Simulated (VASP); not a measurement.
# GW on GaSe, part 4 of 4

How does the gap of GaSe change from the starting functional to GW? The cell has space group P6_3/mmc. The start is a cell from a database of measured crystal structures.

VASP 6.6.1, plane waves and PAW; the level of theory is named at each step.

Still holding for the runs below: The k-mesh is coarse for exact exchange; levels may shift by about 0.1 eV on a finer one.

So far, quasiparticle gap on the mesh (eV): step 4 (evGW0) 2.10. Also gap on the k-mesh (eV): step 3 (empty bands, functional PBE) 1.18; step 6 (another starting point, HSE06) 1.94.

The database entry behind the starting cell differs from later determinations by our own check (a about 0.4 % short), so it need not match the best structure at ambient conditions.

### 8. G0W0

This step: G0W0 on HSE06; plane waves and PAW (Ga_d_GW, Se_GW) (VASP 6.6.1).

G0W0 keeps orbitals and screening fixed and shifts each of the lowest NBANDSGW levels once.

INCAR

```
SYSTEM = GaSe
PREC = Accurate
ENCUT = 430
ISMEAR = 0
SIGMA = 0.01
LREAL = .FALSE.
LHFCALC = .TRUE.
AEXX = 0.25
GGA = PE
HFSCREEN = 0.2
LASPH = .TRUE.
NBANDS = 728
PRECFOCK = Fast
ALGO = EVGW0
NELMGW = 1
ENCUTGW = 140
NOMEGA = 48
NBANDSGW = 48
LWAVE = .FALSE.
LCHARG = .FALSE.
```

POSCAR

```
GaSe
1.0
    3.7420000000      0.0000000000      0.0000000000
   -1.8710000000      3.2406670610      0.0000000000
    0.0000000000      0.0000000000     15.9190000000
Ga Se
4 4
Direct
    0.3333333333      0.6666666667      0.1770000000
    0.6666666667      0.3333333333      0.6770000000
    0.3333333333      0.6666666667      0.3230000000
    0.6666666667      0.3333333333      0.8230000000
    0.3333333333      0.6666666667      0.6000000000
    0.6666666667      0.3333333333      0.1000000000
    0.3333333333      0.6666666667      0.9000000000
    0.6666666667      0.3333333333      0.4000000000
```

KPOINTS

```
Automatic mesh
0
Gamma
6 6 1
0 0 0
```

PAW data sets: Ga_d_GW and Se_GW (PBE family, release 64).

The run starts from files that an earlier step left in the folder.

Launch:

```console
$ mpirun -np 8 vasp_std
```

What it wrote:

```text
[banner, memory and clock lines left out]
running    8 mpi-ranks, on    1 nodes
 distrk:  each k-point on    8 cores,    1 groups
 distr:  one band on    1 cores,    8 groups

 POSCAR found type information on POSCAR GaSe
 POSCAR found :  2 types and       8 ions
 [... a notice as in an earlier step ...]

 [... a notice as in an earlier step ...]

 LDA part: xc-table for (Slater+PW92), standard interpolation
 found WAVECAR, reading the header
 POSCAR, INCAR and KPOINTS ok, starting setup
 FFT: planning ... GRIDC
 FFT: planning ... GRID_SOFT
 FFT: planning ... GRID
 reading WAVECAR
 the WAVECAR file was read successfully
 initial charge from wavefunction
 available memory per node:     35.51 GB, setting MAXMEM to     36365

 The Fermi energy was updated, please check that it is located mid-gap
 values below the HOMO (VB) or above the LUMO (CB) will cause erroneous energies
 E-fermi :   3.8295

 calculate exact exchange contribution
 the WAVEDER file was read successfully
energies w=
    0.000    0.000    0.623    0.000    1.243    0.000    1.858    0.000
    2.467    0.000    3.066    0.000    3.656    0.000    4.236    0.000
    4.804    0.000    5.362    0.000    5.910    0.000    6.449    0.000
    6.981    0.000    7.506    0.000    8.026    0.000    8.544    0.000
    9.060    0.000    9.578    0.000   10.099    0.000   10.625    0.000
   11.160    0.000   11.707    0.000   12.268    0.000   12.847    0.000
   13.448    0.000   14.076    0.000   14.736    0.000   15.434    0.000
   16.178    0.000   16.976    0.000   17.839    0.000   18.780    0.000
   19.816    0.000   20.966    0.000   22.256    0.000   23.721    0.000
   25.404    0.000   27.365    0.000   29.687    0.000   32.484    0.000
   35.928    0.000   40.276    0.000   45.941    0.000   53.625    0.000
   64.629    0.000   81.654    0.000  111.400    0.000  176.304    0.000
 responsefunction array rank=     752
 LDA part: xc-table for (Slater+PW92), standard interpolation

 min. memory requirement per mpi rank    870.2 MB, per node   6961.3 MB

 allocating   6 responsefunctions rank=   752
 shmem allocating  48 responsefunctions rank=   752
 response function shared by NCSHMEM nodes    1
 Doing            6  frequencies on each core in blocks of           48
NQ=   1    0.0000    0.0000    0.0000,
|.........|.........|.........|.........|.........|.........|.........|.........
 performed       2377000 updates of chi_q(r,r)
 total number of BLAS operations      10725.30 Gflops
NQ=   2    0.1667    0.0000    0.0000,
|.........|.........|.........|.........|.........|.........|.........|.........
 performed       6361000 updates of chi_q(r,r)
 total number of BLAS operations      28369.72 Gflops
NQ=   3    0.3333    0.0000    0.0000,
|.........|.........|.........|.........|.........|.........|.........|.........
 performed      10345000 updates of chi_q(r,r)
 total number of BLAS operations      44894.16 Gflops
NQ=   4    0.5000    0.0000    0.0000,
|.........|.........|.........|.........|.........|.........|.........|.........
 performed      13420000 updates of chi_q(r,r)
 total number of BLAS operations      57438.96 Gflops
NQ=   5    0.1667    0.1667    0.0000,
|.........|.........|.........|.........|.........|.........|.........|.........
 performed      17404000 updates of chi_q(r,r)
 total number of BLAS operations      74752.92 Gflops
NQ=   6    0.3333    0.1667    0.0000,
|.........|.........|.........|.........|.........|.........|.........|.........
 performed      21807000 updates of chi_q(r,r)
 total number of BLAS operations      93118.00 Gflops
NQ=   7    0.3333    0.3333    0.0000,
|.........|.........|.........|.........|.........|.........|.........|.........
 performed      24533000 updates of chi_q(r,r)
 total number of BLAS operations     104805.38 Gflops
 resolving degeneracies of screened two electron integrals

 calculate QP shifts <psi_nk| G(iteration)W_0 |psi_nk>: iteration 1
 entering main loop
```

Elapsed: 8.6 min, on 8 MPI ranks of Intel Xeon 6975P-C (Granite Rapids), shared host; peak memory 8.1 GiB.

Parts of OUTCAR (step 8):

```text
   NELECT =      76.0000    total number of electrons

 E-fermi :   3.8295

 QP shifts <psi_nk| G(iteration)W_0 |psi_nk>: iteration 1
 for sc-GW calculations column KS-energies equals QP-energies in previous step
 and V_xc(KS)=  KS-energies - (<T + V_ion + V_H > + <T+V_H+V_ion>^1  + <V_x>^1)
 k-point   1 :       0.0000    0.0000    0.0000
  band No.  KS-energies  QP-energies   sigma(KS)   V_xc(KS)     V^pw_x(r,r')   Z            occupation Imag(sigma)
    ...
     35       1.7198       1.3924     -13.5105     -13.0939     -14.8895       0.7858       2.0000       0.0709
     36       1.8723       1.5489     -13.5872     -13.1765     -14.9118       0.7874       2.0000       0.0696
     37       1.8723       1.5489     -13.5872     -13.1765     -14.9118       0.7874       2.0000       0.0696
     38       2.8586       2.4931     -13.1048     -12.6415     -14.1608       0.7889       2.0000       0.0643
     39       4.9722       5.1764     -10.2023     -10.4566      -6.5655       0.8033       0.0000      -0.0464
     40       5.9784       6.1693     -10.6353     -10.8753      -6.8712       0.7955       0.0000      -0.0472
     41       6.2447       6.3764      -9.7662      -9.9305      -5.8689       0.8017       0.0000      -0.0553
     42       6.3290       6.4687      -9.8879     -10.0624      -5.9769       0.8005       0.0000      -0.0534
    ...

 k-point   2 :       0.1667    0.0000    0.0000
  band No.  KS-energies  QP-energies   sigma(KS)   V_xc(KS)     V^pw_x(r,r')   Z            occupation Imag(sigma)
    ...
     35       1.2983       0.9653     -13.3264     -12.9004     -14.7942       0.7818       2.0000       0.0728
     36       1.4934       1.1639     -13.4422     -13.0219     -14.8485       0.7839       2.0000       0.0714
     37       1.5491       1.1463     -12.3767     -11.8631     -13.6639       0.7842       2.0000       0.0654
     38       2.5282       2.1629     -13.0068     -12.5434     -14.1169       0.7884       2.0000       0.0647
     39       6.2128       6.2456      -9.2384      -9.2793      -5.4130       0.7995       0.0000      -0.0593
     40       6.2908       6.4943     -10.6962     -10.9538      -6.8813       0.7900       0.0000      -0.0466
     41       6.5879       6.6391      -9.5039      -9.5683      -5.5802       0.7959       0.0000      -0.0616
     42       6.6483       6.8489     -10.8034     -11.0582      -6.8931       0.7872       0.0000      -0.0498
    ...

[... 9 parts as in an earlier step ...]

[... 6 further parts left out ...]
```

Numbers from this step:

```
quasiparticle gap on the mesh                 : 2.277 eV
smallest direct quasiparticle gap on the mesh : 2.683 eV
gap of the starting orbitals on the mesh      : 1.942 eV
```

GW takes the gap from 1.942 to 2.277 eV. That is +301 meV against the one-shot pass on PBE. The band edges change places after GW: the least gap now runs from band 38 at Γ to band 39 at (0.333, 0.333, 0), while the states that bound the starting gap (band 38 at Γ, band 39 at (0.5, 0, 0)) lie 2.302 eV apart. Spin-orbit coupling is left out. The value holds for 728 bands, ENCUTGW = 140 eV and this mesh, and isn't shown to be converged in them.

### 9. Summary

This step: GW series: evGW0 on PBE, G0W0 on HSE06; plane waves and PAW (VASP 6.6.1).

This step runs nothing: it gathers the runs above.

Cost is wall time times ranks on a shared host, with the step that makes the empty bands. GW runs:

```csv
level,bands,ENCUTGW (eV),NOMEGA,k mesh,starting gap (eV),quasiparticle gap (eV),direct gap (eV),cost (core minutes)
evGW0 on PBE,728,140,48,6x6x1,1.184,2.103,2.401,441.7
G0W0 on HSE06,728,140,48,6x6x1,1.942,2.277,2.683,288.2
```

### 10. Outcome

```yaml
evgw0_on_pbe_728_bands_encutgw_140_ev_nomega_48_mesh_6x6x1: 1.184 → 2.103 eV
g0w0_on_hse06_728_bands_encutgw_140_ev_nomega_48_mesh_6x6x1: 1.942 → 2.277 eV
```

In words: evGW0 gives a quasiparticle gap of 2.103 eV on the mesh, 0.92 eV over the PBE gap on the same mesh. On mesh and path the starting valence top lies at Γ and the conduction bottom at Γ, so the starting gap is direct, while after GW the least gap lies 298 meV under the direct one. Both points lie on the GW mesh. Over the final values of the levels run here the gap spans 2.10 to 2.28 eV. In evGW0 the first pass, which is the one-shot result, gives 1.976 eV and pass 4 gives 2.103 eV; the last pass changed the gap by +4 meV, so the loop is converged. One-shot gaps: 1.976 eV from PBE and 2.277 eV from HSE06. The starting gaps span 0.76 eV and the one-shot gaps 0.30 eV. Bands, response cutoff and mesh weren't tested for convergence. In the run G0W0 on HSE06 with 728 bands, ENCUTGW 140 eV and the 6×6×1 mesh, the band edges change places after GW: the least gap now runs from band 38 at Γ to band 39 at (0.333, 0.333, 0), while the states that bound the starting gap (band 38 at Γ, band 39 at (0.5, 0, 0)) lie 2.302 eV apart. In Ga_d_GW the d shell is in the valence without all the semicore s and p states of the same shell; those stay frozen in the core, and how far that moves the GW gap wasn't tested here. Spin-orbit coupling is left out; with Ga and Se in the cell it can split or shift band edges, by an amount that depends on which atoms form them and isn't tested here. The given cell is kept, although it stands at +3.0 GPa at PBE and ENCUT = 430 eV, which holds the mismatch of the given cell with this functional and any basis-set error. The atoms weren't relaxed and carry forces of up to 1.2 eV/Å at PBE in the first static run, so the numbers belong to the given coordinates, and a relaxation would change them. Not tabulated here, as repeats of values shown or as unfit to read for their mesh, reference level or band range: eps2 curves (empty bands); eps1 curves and static values (empty bands); gaps (empty bands).

[Lines on the potential files, build, host, timing and source positions are cut from VASP's logs without a mark.]

[Logs are printed without paths, hosts, clocks, repeated set-up lines and the standing remarks that a program may print on its own settings, such as how far it seeks lower states.]

[Hosts, paths, dates, database ids (printed as entryN), source tags and the programs' standing remarks are cut or masked in the printed files.]

[Pressures printed for these runs are not shown converged in the cutoff: they can be off by several GPa and have the wrong sign.]

[In band tables of VASP the shares of atoms and orbitals are scaled to a sum of 1 inside the atoms' spheres.]
